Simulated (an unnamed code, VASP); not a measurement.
# Sn in two plane-wave programs, part 2 of 3

Wanted: the spread between two codes on one cell, functional and k mesh. The structure shown is the end of the unnamed-code relaxation below.

VASP 6.6.1 and the unnamed code.

So far: The structure; the unnamed code: relaxation, PBEsol.

### Step 3. VASP: single point, PBEsol

Level of this step: PBEsol; plane waves and PAW (Sn_d) (VASP).

The same cell, functional, mesh and smearing now go to VASP, with its own data sets.

Lines of VASP's logs that name or quote its potential files are left out.

INCAR reads:

```
SYSTEM = Sn
PREC = Accurate
ENCUT = 500
EDIFF = 1E-06
NELM = 120
ISMEAR = 0
SIGMA = 0.015
LREAL = .FALSE.
ALGO = Normal
GGA = PS
NBANDS = 20
LORBIT = 11
LWAVE = .FALSE.
LCHARG = .FALSE.
ISIF = 2
ISYM = 2
LASPH = .TRUE.
GGA_COMPAT = .FALSE.
KPAR = 2
```

POSCAR reads:

```
Sn
1.0
    0.0000000000      3.4004538890      3.1345835907
    3.4004538890      0.0000000000      3.1345835907
    3.4004538890      3.4004538890      0.0000000000
Sn
2
Direct
    0.4999951242      0.4999951242      0.4998881862
    0.7500048758      0.7500048758      0.7501118138
```

KPOINTS reads:

```
Points of the shifted mesh
1728
Reciprocal
 0.0416666667  0.0416666667  0.0416666667 1
 0.0416666667  0.0416666667  0.1250000000 1
 0.0416666667  0.0416666667  0.2083333333 1
 0.0416666667  0.0416666667  0.2916666667 1
 0.0416666667  0.0416666667  0.3750000000 1
 0.0416666667  0.0416666667  0.4583333333 1
 0.0416666667  0.0416666667  0.5416666667 1
 0.0416666667  0.0416666667  0.6250000000 1
 0.0416666667  0.0416666667  0.7083333333 1
 0.0416666667  0.0416666667  0.7916666667 1
 0.0416666667  0.0416666667  0.8750000000 1
 0.0416666667  0.0416666667  0.9583333333 1
 0.0416666667  0.1250000000  0.0416666667 1
 0.0416666667  0.1250000000  0.1250000000 1
 0.0416666667  0.1250000000  0.2083333333 1
 0.0416666667  0.1250000000  0.2916666667 1
 0.0416666667  0.1250000000  0.3750000000 1
 0.0416666667  0.1250000000  0.4583333333 1
 0.0416666667  0.1250000000  0.5416666667 1
 0.0416666667  0.1250000000  0.6250000000 1
 0.0416666667  0.1250000000  0.7083333333 1
 0.0416666667  0.1250000000  0.7916666667 1
 0.0416666667  0.1250000000  0.8750000000 1
 0.0416666667  0.1250000000  0.9583333333 1
 0.0416666667  0.2083333333  0.0416666667 1
 0.0416666667  0.2083333333  0.1250000000 1
 0.0416666667  0.2083333333  0.2083333333 1
 0.0416666667  0.2083333333  0.2916666667 1
 0.0416666667  0.2083333333  0.3750000000 1
 0.0416666667  0.2083333333  0.4583333333 1
 0.0416666667  0.2083333333  0.5416666667 1
 0.0416666667  0.2083333333  0.6250000000 1
 0.0416666667  0.2083333333  0.7083333333 1
 0.0416666667  0.2083333333  0.7916666667 1
 0.0416666667  0.2083333333  0.8750000000 1
 0.0416666667  0.2083333333  0.9583333333 1
 0.0416666667  0.2916666667  0.0416666667 1
 0.0416666667  0.2916666667  0.1250000000 1
 0.0416666667  0.2916666667  0.2083333333 1
 0.0416666667  0.2916666667  0.2916666667 1
 0.0416666667  0.2916666667  0.3750000000 1
 0.0416666667  0.2916666667  0.4583333333 1
 0.0416666667  0.2916666667  0.5416666667 1
 0.0416666667  0.2916666667  0.6250000000 1
 0.0416666667  0.2916666667  0.7083333333 1
 0.0416666667  0.2916666667  0.7916666667 1
 0.0416666667  0.2916666667  0.8750000000 1
 0.0416666667  0.2916666667  0.9583333333 1
 0.0416666667  0.3750000000  0.0416666667 1
 0.0416666667  0.3750000000  0.1250000000 1
 0.0416666667  0.3750000000  0.2083333333 1
 0.0416666667  0.3750000000  0.2916666667 1
 0.0416666667  0.3750000000  0.3750000000 1
 0.0416666667  0.3750000000  0.4583333333 1
 0.0416666667  0.3750000000  0.5416666667 1
 0.0416666667  0.3750000000  0.6250000000 1
 0.0416666667  0.3750000000  0.7083333333 1
 0.0416666667  0.3750000000  0.7916666667 1
 0.0416666667  0.3750000000  0.8750000000 1
 0.0416666667  0.3750000000  0.9583333333 1
 0.0416666667  0.4583333333  0.0416666667 1
 0.0416666667  0.4583333333  0.1250000000 1
 0.0416666667  0.4583333333  0.2083333333 1
 0.0416666667  0.4583333333  0.2916666667 1
 0.0416666667  0.4583333333  0.3750000000 1
 0.0416666667  0.4583333333  0.4583333333 1
 0.0416666667  0.4583333333  0.5416666667 1
 0.0416666667  0.4583333333  0.6250000000 1
 0.0416666667  0.4583333333  0.7083333333 1
 0.0416666667  0.4583333333  0.7916666667 1
 0.0416666667  0.4583333333  0.8750000000 1
 0.0416666667  0.4583333333  0.9583333333 1
 0.0416666667  0.5416666667  0.0416666667 1
 0.0416666667  0.5416666667  0.1250000000 1
 0.0416666667  0.5416666667  0.2083333333 1
 0.0416666667  0.5416666667  0.2916666667 1
 0.0416666667  0.5416666667  0.3750000000 1
 0.0416666667  0.5416666667  0.4583333333 1
 0.0416666667  0.5416666667  0.5416666667 1
 0.0416666667  0.5416666667  0.6250000000 1
 0.0416666667  0.5416666667  0.7083333333 1
 0.0416666667  0.5416666667  0.7916666667 1
 0.0416666667  0.5416666667  0.8750000000 1
 0.0416666667  0.5416666667  0.9583333333 1
 0.0416666667  0.6250000000  0.0416666667 1
 0.0416666667  0.6250000000  0.1250000000 1
 0.0416666667  0.6250000000  0.2083333333 1
 0.0416666667  0.6250000000  0.2916666667 1
 0.0416666667  0.6250000000  0.3750000000 1
 0.0416666667  0.6250000000  0.4583333333 1
 0.0416666667  0.6250000000  0.5416666667 1
 0.0416666667  0.6250000000  0.6250000000 1
 0.0416666667  0.6250000000  0.7083333333 1
 0.0416666667  0.6250000000  0.7916666667 1
 0.0416666667  0.6250000000  0.8750000000 1
 0.0416666667  0.6250000000  0.9583333333 1
 0.0416666667  0.7083333333  0.0416666667 1
 0.0416666667  0.7083333333  0.1250000000 1
 0.0416666667  0.7083333333  0.2083333333 1
 0.0416666667  0.7083333333  0.2916666667 1
 0.0416666667  0.7083333333  0.3750000000 1
 0.0416666667  0.7083333333  0.4583333333 1
 0.0416666667  0.7083333333  0.5416666667 1
 0.0416666667  0.7083333333  0.6250000000 1
 0.0416666667  0.7083333333  0.7083333333 1
 0.0416666667  0.7083333333  0.7916666667 1
 0.0416666667  0.7083333333  0.8750000000 1
 0.0416666667  0.7083333333  0.9583333333 1
 0.0416666667  0.7916666667  0.0416666667 1
 0.0416666667  0.7916666667  0.1250000000 1
 0.0416666667  0.7916666667  0.2083333333 1
 0.0416666667  0.7916666667  0.2916666667 1
[... 1390 lines left out ...]
 0.8750000000  0.4583333333  0.1250000000 1
 0.8750000000  0.4583333333  0.2083333333 1
 0.8750000000  0.4583333333  0.2916666667 1
 0.8750000000  0.4583333333  0.3750000000 1
 0.8750000000  0.4583333333  0.4583333333 1
 0.8750000000  0.4583333333  0.5416666667 1
 0.8750000000  0.4583333333  0.6250000000 1
 0.8750000000  0.4583333333  0.7083333333 1
 0.8750000000  0.4583333333  0.7916666667 1
 0.8750000000  0.4583333333  0.8750000000 1
 0.8750000000  0.4583333333  0.9583333333 1
 0.8750000000  0.5416666667  0.0416666667 1
 0.8750000000  0.5416666667  0.1250000000 1
 0.8750000000  0.5416666667  0.2083333333 1
 0.8750000000  0.5416666667  0.2916666667 1
 0.8750000000  0.5416666667  0.3750000000 1
 0.8750000000  0.5416666667  0.4583333333 1
 0.8750000000  0.5416666667  0.5416666667 1
 0.8750000000  0.5416666667  0.6250000000 1
 0.8750000000  0.5416666667  0.7083333333 1
 0.8750000000  0.5416666667  0.7916666667 1
 0.8750000000  0.5416666667  0.8750000000 1
 0.8750000000  0.5416666667  0.9583333333 1
 0.8750000000  0.6250000000  0.0416666667 1
 0.8750000000  0.6250000000  0.1250000000 1
 0.8750000000  0.6250000000  0.2083333333 1
 0.8750000000  0.6250000000  0.2916666667 1
 0.8750000000  0.6250000000  0.3750000000 1
 0.8750000000  0.6250000000  0.4583333333 1
 0.8750000000  0.6250000000  0.5416666667 1
 0.8750000000  0.6250000000  0.6250000000 1
 0.8750000000  0.6250000000  0.7083333333 1
 0.8750000000  0.6250000000  0.7916666667 1
 0.8750000000  0.6250000000  0.8750000000 1
 0.8750000000  0.6250000000  0.9583333333 1
 0.8750000000  0.7083333333  0.0416666667 1
 0.8750000000  0.7083333333  0.1250000000 1
 0.8750000000  0.7083333333  0.2083333333 1
 0.8750000000  0.7083333333  0.2916666667 1
 0.8750000000  0.7083333333  0.3750000000 1
 0.8750000000  0.7083333333  0.4583333333 1
 0.8750000000  0.7083333333  0.5416666667 1
 0.8750000000  0.7083333333  0.6250000000 1
 0.8750000000  0.7083333333  0.7083333333 1
 0.8750000000  0.7083333333  0.7916666667 1
 0.8750000000  0.7083333333  0.8750000000 1
 0.8750000000  0.7083333333  0.9583333333 1
 0.8750000000  0.7916666667  0.0416666667 1
 0.8750000000  0.7916666667  0.1250000000 1
 0.8750000000  0.7916666667  0.2083333333 1
 0.8750000000  0.7916666667  0.2916666667 1
 0.8750000000  0.7916666667  0.3750000000 1
 0.8750000000  0.7916666667  0.4583333333 1
 0.8750000000  0.7916666667  0.5416666667 1
 0.8750000000  0.7916666667  0.6250000000 1
 0.8750000000  0.7916666667  0.7083333333 1
 0.8750000000  0.7916666667  0.7916666667 1
 0.8750000000  0.7916666667  0.8750000000 1
 0.8750000000  0.7916666667  0.9583333333 1
 0.8750000000  0.8750000000  0.0416666667 1
 0.8750000000  0.8750000000  0.1250000000 1
 0.8750000000  0.8750000000  0.2083333333 1
 0.8750000000  0.8750000000  0.2916666667 1
 0.8750000000  0.8750000000  0.3750000000 1
 0.8750000000  0.8750000000  0.4583333333 1
 0.8750000000  0.8750000000  0.5416666667 1
 0.8750000000  0.8750000000  0.6250000000 1
 0.8750000000  0.8750000000  0.7083333333 1
 0.8750000000  0.8750000000  0.7916666667 1
 0.8750000000  0.8750000000  0.8750000000 1
 0.8750000000  0.8750000000  0.9583333333 1
 0.8750000000  0.9583333333  0.0416666667 1
 0.8750000000  0.9583333333  0.1250000000 1
 0.8750000000  0.9583333333  0.2083333333 1
 0.8750000000  0.9583333333  0.2916666667 1
 0.8750000000  0.9583333333  0.3750000000 1
 0.8750000000  0.9583333333  0.4583333333 1
 0.8750000000  0.9583333333  0.5416666667 1
 0.8750000000  0.9583333333  0.6250000000 1
 0.8750000000  0.9583333333  0.7083333333 1
 0.8750000000  0.9583333333  0.7916666667 1
 0.8750000000  0.9583333333  0.8750000000 1
 0.8750000000  0.9583333333  0.9583333333 1
 0.9583333333  0.0416666667  0.0416666667 1
 0.9583333333  0.0416666667  0.1250000000 1
 0.9583333333  0.0416666667  0.2083333333 1
 0.9583333333  0.0416666667  0.2916666667 1
 0.9583333333  0.0416666667  0.3750000000 1
 0.9583333333  0.0416666667  0.4583333333 1
 0.9583333333  0.0416666667  0.5416666667 1
 0.9583333333  0.0416666667  0.6250000000 1
 0.9583333333  0.0416666667  0.7083333333 1
 0.9583333333  0.0416666667  0.7916666667 1
 0.9583333333  0.0416666667  0.8750000000 1
 0.9583333333  0.0416666667  0.9583333333 1
 0.9583333333  0.1250000000  0.0416666667 1
 0.9583333333  0.1250000000  0.1250000000 1
 0.9583333333  0.1250000000  0.2083333333 1
 0.9583333333  0.1250000000  0.2916666667 1
 0.9583333333  0.1250000000  0.3750000000 1
 0.9583333333  0.1250000000  0.4583333333 1
 0.9583333333  0.1250000000  0.5416666667 1
 0.9583333333  0.1250000000  0.6250000000 1
 0.9583333333  0.1250000000  0.7083333333 1
 0.9583333333  0.1250000000  0.7916666667 1
 0.9583333333  0.1250000000  0.8750000000 1
 0.9583333333  0.1250000000  0.9583333333 1
 0.9583333333  0.2083333333  0.0416666667 1
 0.9583333333  0.2083333333  0.1250000000 1
 0.9583333333  0.2083333333  0.2083333333 1
 0.9583333333  0.2083333333  0.2916666667 1
 0.9583333333  0.2083333333  0.3750000000 1
 0.9583333333  0.2083333333  0.4583333333 1
 0.9583333333  0.2083333333  0.5416666667 1
 0.9583333333  0.2083333333  0.6250000000 1
 0.9583333333  0.2083333333  0.7083333333 1
 0.9583333333  0.2083333333  0.7916666667 1
 0.9583333333  0.2083333333  0.8750000000 1
 0.9583333333  0.2083333333  0.9583333333 1
 0.9583333333  0.2916666667  0.0416666667 1
 0.9583333333  0.2916666667  0.1250000000 1
 0.9583333333  0.2916666667  0.2083333333 1
 0.9583333333  0.2916666667  0.2916666667 1
 0.9583333333  0.2916666667  0.3750000000 1
 0.9583333333  0.2916666667  0.4583333333 1
 0.9583333333  0.2916666667  0.5416666667 1
 0.9583333333  0.2916666667  0.6250000000 1
 0.9583333333  0.2916666667  0.7083333333 1
 0.9583333333  0.2916666667  0.7916666667 1
 0.9583333333  0.2916666667  0.8750000000 1
 0.9583333333  0.2916666667  0.9583333333 1
 0.9583333333  0.3750000000  0.0416666667 1
 0.9583333333  0.3750000000  0.1250000000 1
 0.9583333333  0.3750000000  0.2083333333 1
 0.9583333333  0.3750000000  0.2916666667 1
 0.9583333333  0.3750000000  0.3750000000 1
 0.9583333333  0.3750000000  0.4583333333 1
 0.9583333333  0.3750000000  0.5416666667 1
 0.9583333333  0.3750000000  0.6250000000 1
 0.9583333333  0.3750000000  0.7083333333 1
 0.9583333333  0.3750000000  0.7916666667 1
 0.9583333333  0.3750000000  0.8750000000 1
 0.9583333333  0.3750000000  0.9583333333 1
 0.9583333333  0.4583333333  0.0416666667 1
 0.9583333333  0.4583333333  0.1250000000 1
 0.9583333333  0.4583333333  0.2083333333 1
 0.9583333333  0.4583333333  0.2916666667 1
 0.9583333333  0.4583333333  0.3750000000 1
 0.9583333333  0.4583333333  0.4583333333 1
 0.9583333333  0.4583333333  0.5416666667 1
 0.9583333333  0.4583333333  0.6250000000 1
 0.9583333333  0.4583333333  0.7083333333 1
 0.9583333333  0.4583333333  0.7916666667 1
 0.9583333333  0.4583333333  0.8750000000 1
 0.9583333333  0.4583333333  0.9583333333 1
 0.9583333333  0.5416666667  0.0416666667 1
 0.9583333333  0.5416666667  0.1250000000 1
 0.9583333333  0.5416666667  0.2083333333 1
 0.9583333333  0.5416666667  0.2916666667 1
 0.9583333333  0.5416666667  0.3750000000 1
 0.9583333333  0.5416666667  0.4583333333 1
 0.9583333333  0.5416666667  0.5416666667 1
 0.9583333333  0.5416666667  0.6250000000 1
 0.9583333333  0.5416666667  0.7083333333 1
 0.9583333333  0.5416666667  0.7916666667 1
 0.9583333333  0.5416666667  0.8750000000 1
 0.9583333333  0.5416666667  0.9583333333 1
 0.9583333333  0.6250000000  0.0416666667 1
 0.9583333333  0.6250000000  0.1250000000 1
 0.9583333333  0.6250000000  0.2083333333 1
 0.9583333333  0.6250000000  0.2916666667 1
 0.9583333333  0.6250000000  0.3750000000 1
 0.9583333333  0.6250000000  0.4583333333 1
 0.9583333333  0.6250000000  0.5416666667 1
 0.9583333333  0.6250000000  0.6250000000 1
 0.9583333333  0.6250000000  0.7083333333 1
 0.9583333333  0.6250000000  0.7916666667 1
 0.9583333333  0.6250000000  0.8750000000 1
 0.9583333333  0.6250000000  0.9583333333 1
 0.9583333333  0.7083333333  0.0416666667 1
 0.9583333333  0.7083333333  0.1250000000 1
 0.9583333333  0.7083333333  0.2083333333 1
 0.9583333333  0.7083333333  0.2916666667 1
 0.9583333333  0.7083333333  0.3750000000 1
 0.9583333333  0.7083333333  0.4583333333 1
 0.9583333333  0.7083333333  0.5416666667 1
 0.9583333333  0.7083333333  0.6250000000 1
 0.9583333333  0.7083333333  0.7083333333 1
 0.9583333333  0.7083333333  0.7916666667 1
 0.9583333333  0.7083333333  0.8750000000 1
 0.9583333333  0.7083333333  0.9583333333 1
 0.9583333333  0.7916666667  0.0416666667 1
 0.9583333333  0.7916666667  0.1250000000 1
 0.9583333333  0.7916666667  0.2083333333 1
 0.9583333333  0.7916666667  0.2916666667 1
 0.9583333333  0.7916666667  0.3750000000 1
 0.9583333333  0.7916666667  0.4583333333 1
 0.9583333333  0.7916666667  0.5416666667 1
 0.9583333333  0.7916666667  0.6250000000 1
 0.9583333333  0.7916666667  0.7083333333 1
 0.9583333333  0.7916666667  0.7916666667 1
 0.9583333333  0.7916666667  0.8750000000 1
 0.9583333333  0.7916666667  0.9583333333 1
 0.9583333333  0.8750000000  0.0416666667 1
 0.9583333333  0.8750000000  0.1250000000 1
 0.9583333333  0.8750000000  0.2083333333 1
 0.9583333333  0.8750000000  0.2916666667 1
 0.9583333333  0.8750000000  0.3750000000 1
 0.9583333333  0.8750000000  0.4583333333 1
 0.9583333333  0.8750000000  0.5416666667 1
 0.9583333333  0.8750000000  0.6250000000 1
 0.9583333333  0.8750000000  0.7083333333 1
 0.9583333333  0.8750000000  0.7916666667 1
 0.9583333333  0.8750000000  0.8750000000 1
 0.9583333333  0.8750000000  0.9583333333 1
 0.9583333333  0.9583333333  0.0416666667 1
 0.9583333333  0.9583333333  0.1250000000 1
 0.9583333333  0.9583333333  0.2083333333 1
 0.9583333333  0.9583333333  0.2916666667 1
 0.9583333333  0.9583333333  0.3750000000 1
 0.9583333333  0.9583333333  0.4583333333 1
 0.9583333333  0.9583333333  0.5416666667 1
 0.9583333333  0.9583333333  0.6250000000 1
 0.9583333333  0.9583333333  0.7083333333 1
 0.9583333333  0.9583333333  0.7916666667 1
 0.9583333333  0.9583333333  0.8750000000 1
 0.9583333333  0.9583333333  0.9583333333 1
```

The projector-augmented-wave data sets are Sn_d (PBE family, release 64).

Command:

```console
mpirun -np 2 vasp_std
```

The log of the run:

```text
[banner, memory and clock lines left out]
running    2 mpi-ranks, on    1 nodes
 distrk:  each k-point on    1 cores,    2 groups
 distr:  one band on    1 cores,    1 groups

 POSCAR found type information on POSCAR Sn
 POSCAR found :  1 types and       2 ions
|                                                                             |
|               ----> ADVICE to this user running VASP <----                  |
|                                                                             |
|     You enforced a specific xc type in the INCAR file but a different       |
|     [... a line on the potential file left out ...]
|     I HOPE YOU KNOW WHAT YOU ARE DOING!                                     |
|                                                                             |

 LDA part: xc-table for (Slater+PW92), standard interpolation
 POSCAR, INCAR and KPOINTS ok, starting setup
 FFT: planning ... GRIDC
 FFT: planning ... GRID_SOFT
 FFT: planning ... GRID
 WAVECAR not read
 entering main loop
       N       E                     dE             d eps       ncg     rms          rms(c)
DAV:   1     0.219356103564E+03    0.21936E+03   -0.14726E+04 69460   0.194E+03
DAV:   2     0.146510506552E+02   -0.20471E+03   -0.20103E+03 69272   0.435E+02
DAV:   3    -0.776869435041E+01   -0.22420E+02   -0.22285E+02 79076   0.141E+02
DAV:   4    -0.848974612093E+01   -0.72105E+00   -0.72070E+00 78400   0.286E+01
DAV:   5    -0.851495613356E+01   -0.25210E-01   -0.25209E-01 94760   0.522E+00    0.298E+00
DAV:   6    -0.845415319405E+01    0.60803E-01   -0.41858E-02 93356   0.273E+00    0.168E+00
DAV:   7    -0.842499929895E+01    0.29154E-01   -0.49089E-02 77364   0.256E+00    0.161E-01
DAV:   8    -0.842585055238E+01   -0.85125E-03   -0.71128E-03 75972   0.105E+00    0.523E-02
DAV:   9    -0.842610318191E+01   -0.25263E-03   -0.33962E-04 87596   0.145E-01    0.130E-02
DAV:  10    -0.842611990816E+01   -0.16726E-04   -0.26479E-05 79940   0.474E-02    0.504E-03
DAV:  11    -0.842612170504E+01   -0.17969E-05   -0.27041E-06 60868   0.145E-02    0.116E-03
DAV:  12    -0.842612165430E+01    0.50743E-07   -0.26419E-07 49328   0.687E-03
   1 F= -.84261217E+01 E0= -.84261055E+01  d E =-.323464E-04
```

(Continued in part 3 of 3.)

[Lines on the potential files, build, host, timing and source positions are cut from VASP's logs without a mark.]

[Logs are printed without paths, hosts, clocks, repeated set-up lines and the standing remarks that a program may print on its own settings, such as how far it seeks lower states.]

[Hosts, paths, dates, database ids (printed as entryN), source tags and the programs' standing remarks are cut or masked in the printed files.]

[VASP runs that did not converge can be left out without a line of their own.]
